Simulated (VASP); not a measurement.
# In2Ag (I4/mcm) in VASP: single point with r2SCAN

Aim: the single point of In2Ag with r2SCAN.

All numbers are computed with VASP 6.6.1; they aren't measurements. Logs are shortened: lines on timing, memory, paths and dates and some standing lists are left out, and cuts for length are marked.

## 1. The cell of the first run

The structure is tetragonal, space group I4/mcm (No. 140). Conventional cell: a = 6.656 Å, b = 6.656 Å, c = 5.533 Å, α = 90.00°, β = 90.00°, γ = 90.00°. In (site symmetry m2m) has 4 Ag at 2.87 Å and 11 In at 2.90 to 3.56 Å within 3.8 Å. Ag (site symmetry 422) has 2 Ag at 2.77 Å and 8 In at 2.87 Å within 3.6 Å.

## 2. Single point, r2SCAN (20.43 Å³/atom)

Input file POSCAR:

```
In2Ag
1.0
   -3.3280013297      3.3280013297      2.7663894112
    3.3280013297     -3.3280013297      2.7663894112
    3.3280013297      3.3280013297     -2.7663894112
In Ag
4 2
Direct
    0.1542613667      0.6542613667      0.8085227334
    0.6542613667      0.8457386333      0.5000000000
    0.8457386333      0.3457386333      0.1914772666
    0.3457386333      0.1542613667      0.5000000000
    0.7500000000      0.7500000000      0.0000000000
    0.2500000000      0.2500000000      0.0000000000
```

Input file INCAR.step1:

```
  PREC = Accurate
  ENCUT = 520
  ISMEAR = 0
  SIGMA = 0.1
  LREAL = False
  LASPH = True
  NELM = 60
  NBANDS = 46
  GGA = PE
  ALGO = Normal
  EDIFF = 1E-4
  LWAVE = True
  LCHARG = False
```

Input file INCAR.step2:

```
  PREC = Accurate
  ENCUT = 520
  EDIFF = 1E-6
  ISMEAR = 0
  SIGMA = 0.1
  LREAL = False
  LASPH = True
  NELM = 60
  ALGO = Normal
  ISIF = 2
  LWAVE = False
  LCHARG = False
  METAGGA = R2SCAN
  LMIXTAU = True
  NBANDS = 46
  ISTART = 1
```

Input file KPOINTS:

```
Automatic mesh
0
Gamma
  8 8 8
```

Potentials or basis: VASP PAW PBE potentials, release 64 (In_d, Ag).

The run is started by

```bash
$ cat potpaw_PBE.64/In_d/POTCAR potpaw_PBE.64/Ag/POTCAR > POTCAR
$ cp INCAR.step1 INCAR
$ mpirun -np 1 vasp_std > vasp.out
$ cp INCAR.step2 INCAR
$ mpirun -np 1 vasp_std > vasp.out
```

OUTCAR:

```text
PREC = Accurate
   ENCUT = 520
   EDIFF = 1E-6
   ISMEAR = 0
   LREAL = False
   LASPH = True
   NELM = 60
   ISIF = 2
   METAGGA = R2SCAN
   ISTART = 1

 ion  position               nearest neighbor table
   1  0.154  0.654  0.809-   5 2.87   6 2.87   5 2.87   6 2.87   3 2.90   3 3.30   3 3.30   2 3.45
                             4 3.45   4 3.45   2 3.45   4 3.56   2 3.56   2 3.56   4 3.56
   2  0.654  0.846  0.500-   6 2.87   5 2.87   5 2.87   6 2.87   4 2.90   4 3.30   4 3.30   1 3.45
                             3 3.45   1 3.45   3 3.45   1 3.56   3 3.56   1 3.56   3 3.56
   3  0.846  0.346  0.191-   5 2.87   6 2.87   5 2.87   6 2.87   1 2.90   1 3.30   1 3.30   4 3.45
                             2 3.45   2 3.45   4 3.45   2 3.56   4 3.56   4 3.56   2 3.56
   4  0.346  0.154  0.500-   5 2.87   6 2.87   6 2.87   5 2.87   2 2.90   2 3.30   2 3.30   1 3.45
                             3 3.45   1 3.45   3 3.45   1 3.56   3 3.56   3 3.56   1 3.56
   5  0.750  0.750  0.000-   6 2.77   6 2.77   1 2.87   2 2.87   3 2.87   4 2.87   2 2.87   4 2.87
                             1 2.87   3 2.87
   6  0.250  0.250  0.000-   5 2.77   5 2.77   1 2.87   3 2.87   4 2.87   3 2.87   4 2.87   1 2.87
                             2 2.87   2 2.87

  LATTYP: Found a body centered tetragonal cell.
 ALAT       =     6.6560026594
 C/A-ratio  =     0.8312464861

  Lattice vectors:

 A1 = (  -3.3280013297,   3.3280013297,   2.7663894112)
 A2 = (   3.3280013297,  -3.3280013297,   2.7663894112)
 A3 = (   3.3280013297,   3.3280013297,  -2.7663894112)

Analysis of symmetry for initial positions (statically):
=====================================================================
 Subroutine PRICEL returns:
 Original cell was already a primitive cell.

 Routine SETGRP: Setting up the symmetry group for a
 body centered tetragonal supercell.

 Subroutine GETGRP returns: Found 16 space group operations
 (whereof  8 operations were pure point group operations)
 out of a pool of 16 trial point group operations.

The static configuration has the point symmetry C_4h.
 The point group associated with its full space group is D_4h.

Analysis of symmetry for dynamics (positions and initial velocities):
=====================================================================
 Subroutine PRICEL returns:
 Original cell was already a primitive cell.

 Routine SETGRP: Setting up the symmetry group for a
 body centered tetragonal supercell.

 Subroutine GETGRP returns: Found 16 space group operations
 (whereof  8 operations were pure point group operations)
 out of a pool of 16 trial point group operations.

The dynamic configuration has the point symmetry C_4h.
 The point group associated with its full space group is D_4h.

 Subroutine INISYM returns: Found 16 space group operations
 (whereof  8 operations are pure point group operations),
 and found     1 'primitive' translations

----------------------------------------------------------------------------------------

                                     Primitive cell

  volume of cell :     122.5576

  direct lattice vectors                    reciprocal lattice vectors
    -3.328001330  3.328001330  2.766389411     0.000000000  0.150240325  0.180741004
     3.328001330 -3.328001330  2.766389411     0.150240325  0.000000000  0.180741004
     3.328001330  3.328001330 -2.766389411     0.150240325  0.150240325  0.000000000

  length of vectors
     5.459312784  5.459312784  5.459312784     0.235030776  0.235030776  0.212471905

  position of ions in fractional coordinates (direct lattice)
     0.154261367  0.654261367  0.808522733
     0.654261367  0.845738633  0.500000000
     0.845738633  0.345738633  0.191477267
     0.345738633  0.154261367  0.500000000
     0.750000000  0.750000000  0.000000000
     0.250000000  0.250000000  0.000000000

  ion indices of the primitive-cell ions
   primitive index   ion index
                 1           1
                 2           2
                 3           3
                 4           4
                 5           5
                 6           6

----------------------------------------------------------------------------------------

 KPOINTS: Automatic mesh

Automatic generation of k-mesh.
 Grid dimensions read from file:
 generate k-points for:    8    8    8

 Generating k-lattice:

  Cartesian coordinates                     Fractional coordinates (reciprocal lattice)
     0.000000000  0.018780041  0.022592626     0.125000000  0.000000000  0.000000000
     0.018780041  0.000000000  0.022592626     0.000000000  0.125000000  0.000000000
     0.018780041  0.018780041  0.000000000     0.000000000  0.000000000  0.125000000

  Length of vectors
     0.029378847  0.029378847  0.026558988

  Shift w.r.t. Gamma in fractional coordinates (k-lattice)
     0.000000000  0.000000000  0.000000000

 Subroutine IBZKPT returns following result:
 ===========================================

 Found     59 irreducible k-points:

 Following reciprocal coordinates:
            Coordinates               Weight
  0.000000  0.000000  0.000000      1.000000
  0.125000 -0.000000  0.000000      8.000000
  0.250000 -0.000000  0.000000      8.000000
  0.375000 -0.000000  0.000000      8.000000
  0.500000 -0.000000  0.000000      4.000000
  0.125000  0.125000  0.000000      8.000000
[... 16 lines left out ...]
  0.250000  0.125000  0.125000     16.000000
  0.375000  0.125000  0.125000      8.000000
 [... further k-points ...]
   k-points           NKPTS =     59   k-points in BZ     NKDIM =     59   number of bands    NBANDS=     46
   number of dos      NEDOS =    301   number of ions     NIONS =      6
   total plane-waves  NPLWV =  74088
   dimension x,y,z NGX =    42 NGY =   42 NGZ =   42
   dimension x,y,z NGXF=    84 NGYF=   84 NGZF=   84
   ions per type =               4   2
   NGX,Y,Z   is equivalent  to a cutoff of  12.79, 12.79, 12.79 a.u.
   NGXF,Y,Z  is equivalent  to a cutoff of  25.58, 25.58, 25.58 a.u.
 SYSTEM =  unknown system
   PREC   = accura    normal or accurate (medium, high low for compatibility)
   ISTART =      1    job   : 0-new  1-cont  2-samecut
   ICHARG =      0    charge: 1-file 2-atom 10-const
   ISPIN  =      1    spin polarized calculation?
   LNONCOLLINEAR =      F non collinear calculations
   LSORBIT =      F    spin-orbit coupling
   LASPH  =      T    aspherical Exc in radial PAW
   ENCUT  =  520.0 eV  38.22 Ry    6.18 a.u.  10.15 10.15 10.15*2*pi/ulx,y,z
   NELM   =     60;   NELMIN=  2; NELMDL=  0     # of ELM steps
   EDIFF  = 0.1E-05   stopping-criterion for ELM
   LREAL  =      F    real-space projection
   EDIFFG = 0.1E-04   stopping-criterion for IOM
   NSW    =      0    number of steps for IOM
   IBRION =     -1    ionic relax: 0-MD 1-quasi-New 2-CG
   NFREE  =      0    steps in history (QN), initial steepest desc. (CG)
   ISIF   =      2    stress and relaxation
   ISYM   =      2    0-nonsym 1-usesym 2-fastsym
   POTIM  = 0.5000    time-step for ionic-motion
   TEBEG  =    0.0;   TEEND  =   0.0 temperature during run
   PSTRESS=    0.0 pullay stress
   NELECT =      74.0000    total number of electrons
   NUPDOWN=      -1.0000    fix difference up-down
   EMIN   =  10.00;   EMAX   =-10.00  energy-range for DOS
   EFERMI =   0.00;   METHOD = LEGACY
   ISMEAR =     0;   SIGMA  =   0.10  broadening in eV -4-tet -1-fermi 0-gaus
   EFERMI_NEDOS =   21; number of points for ismear=-14 and -15
   IALGO  =     38    algorithm
   IMIX   =      4    mixing-type and parameters
     AMIX     =   0.40;   BMIX     =  1.00
     AMIX_MAG =   1.60;   BMIX_MAG =  1.00
  volume/ion in A,a.u.               =      20.43       137.84
  Fermi-wavevector in a.u.,A,eV,Ry     =   1.383689  2.614794 26.049668  1.914597
  Thomas-Fermi vector in A             =   2.508264
   LORBIT       =      0    0 simple, 1 ext, 2 COOP (PROOUT), +10 PAW based schemes
   METAGGA = R2SCAN    functional components
   LHFCALC =     F    Hartree Fock is set to
   AEXX    =    0.0000 exact exchange contribution
   IVDW    =     0    specifies the selected vdW correction
   LEPSILON=     F    determine dielectric tensor
   LRPA    =     F    only Hartree local field effects (RPA)
 non-spin polarized calculation
 Gauss-broadening in eV      SIGMA  =   0.10
  energy-cutoff  :      520.00
  volume of cell :      122.56
 maximum number of plane-waves:      3338
 NGX is ok and might be reduce to    42
   NGX = 21   NGY = 21   NGZ = 21

 number of electron      74.0000047 magnetization

 Free energy of the ion-electron system (eV)
  ---------------------------------------------------
  ext. energy  EPLUGINS =         0.00000000
  ---------------------------------------------------
  free energy    TOTEN  =      -132.97068428 eV

  energy without entropy =     -132.95617984  energy(sigma->0) =     -132.96343206

 E-fermi :   9.3452     XC(G=0): -12.2925

 val. band max:        9.3346089103   @ k =  -0.3750   0.1250  -0.0000
 cond. band min:       9.3527557260   @ k =   0.1250   0.1250   0.1250
 fundamental gap:      0.0181468156
 Fermi energy:         9.3452467252

 k-point     1 :       0.0000    0.0000    0.0000
  band No.  band energies     occupation
      1      -6.1308      2.00000
      2      -6.1147      2.00000
      3      -6.0721      2.00000
      4      -6.0605      2.00000
      5      -6.0605      2.00000
      6      -6.0252      2.00000
[... 38 lines left out ...]
     45      15.4414      0.00000
     46      15.6614      0.00000

 k-point     2 :       0.1250   -0.0000    0.0000
  band No.  band energies     occupation
      1      -6.1301      2.00000
      2      -6.1133      2.00000
      3      -6.0920      2.00000
      4      -6.0655      2.00000
      5      -6.0428      2.00000
      6      -6.0418      2.00000
[... 38 lines left out ...]
     45      15.4613      0.00000
     46      15.7952      0.00000

 k-point     3 :       0.2500   -0.0000    0.0000
  band No.  band energies     occupation
      1      -6.1462      2.00000
      2      -6.1249      2.00000
      3      -6.1073      2.00000
      4      -6.0618      2.00000
      5      -6.0203      2.00000
      6      -6.0157      2.00000
[... 1018 lines left out ...]
     45      15.2097      0.00000
     46      15.5926      0.00000

 k-point    24 :       0.3750    0.1250    0.1250
  band No.  band energies     occupation
      1      -6.1446      2.00000
      2      -6.1446      2.00000
      3      -6.0886      2.00000
      4      -6.0886      2.00000
      5      -6.0332      2.00000
      6      -6.0332      2.00000
[... 38 lines left out ...]
     45      15.1356      0.00000
     46      15.1356      0.00000

 [... further k-points ...]

------------------------ aborting loop because EDIFF is reached ----------------------------------------

  FORCE on cell =-STRESS in cart. coord.  units (eV):
  Direction    XX          YY          ZZ          XY          YZ          ZX
  --------------------------------------------------------------------------------------
  -------------------------------------------------------------------------------------
  Total        5.9043266      5.9043266      5.8360335      0.0000000      0.0000000      0.0000000
  in kB       77.1863791     77.1863791     76.2935938      0.0000000      0.0000000      0.0000000
  external PRESSURE =      76.8887840 kB  Pullay stress =       0.0000000 kB

 VOLUME and BASIS-vectors are now :
 -----------------------------------------------------------------------------
  energy-cutoff  :      520.00
  volume of cell :      122.56
      direct lattice vectors                 reciprocal lattice vectors
    -3.328001330  3.328001330  2.766389411     0.000000000  0.150240325  0.180741004
     3.328001330 -3.328001330  2.766389411     0.150240325  0.000000000  0.180741004
     3.328001330  3.328001330 -2.766389411     0.150240325  0.150240325  0.000000000

 POSITION                                       TOTAL-FORCE (eV/Angst)
 -----------------------------------------------------------------------------------
      4.35477      1.02676      0.00000         0.002570      0.002570     -0.000000
      2.30124      1.02676      2.76639        -0.002570      0.002570     -0.000000
     -1.02676      2.30124      2.76639        -0.002570     -0.002570      0.000000
      1.02676      2.30124      0.00000         0.002570     -0.002570     -0.000000
      0.00000      0.00000      4.14958         0.000000      0.000000     -0.000000
      0.00000      0.00000      1.38319        -0.000000      0.000000     -0.000000
 -----------------------------------------------------------------------------------
    total drift:                               -0.000000     -0.000000      0.000000

  FREE ENERGIE OF THE ION-ELECTRON SYSTEM (eV)
  ---------------------------------------------------
  free  energy   TOTEN  =      -132.9706842809 eV

  energy  without entropy=     -132.9561798433  energy(sigma->0) =     -132.96343206
```

Wall time 46 min (1 thread of Intel Xeon 8259CL, shared host); peak memory 0.46 GiB.

Results:

* Free energy: -132.9707 eV
* Pressure: 7.7 GPa
* Largest force: 0.004 eV/Å
* Band gap on the k mesh: zero (bands 37 and 38 overlap by 3.57 eV)

Forces in eV/Å, atoms in the order of the input:
```
In   0.003  0.003  0.000
In  -0.003  0.003  0.000
In  -0.003 -0.003  0.000
In   0.003 -0.003  0.000
Ag   0.000  0.000  0.000
Ag   0.000  0.000  0.000
```

Stress tensor (GPa, compression positive):
```
7.72 0.00 0.00
0.00 7.72 0.00
0.00 0.00 7.63
```

Levels at points of the mesh, in eV from the Fermi level:
```csv
k point,band 34,band 35,band 36,band 37,band 38,band 39,band 40,band 41
"(0.00, 0.00, 0.00)",-2.23,-1.58,-1.13,-0.79,-0.79,-0.51,0.49,0.49
"(0.50, 0.00, 0.00)",-3.40,-3.08,-3.08,0.47,0.47,3.38,3.38,4.18
"(0.50, 0.50, 0.00)",-2.56,-2.41,-1.06,-0.97,-0.49,0.87,1.52,4.23
"(0.50, 0.50, 0.50)",-4.98,-4.52,-2.48,2.31,2.49,3.68,3.68,3.93
```

Caveat: the cell stands under pressure; the PAW data sets were made with another functional, which shifts forces and pressure a little; spin-orbit coupling is left out, which moves the levels of the heavy elements.
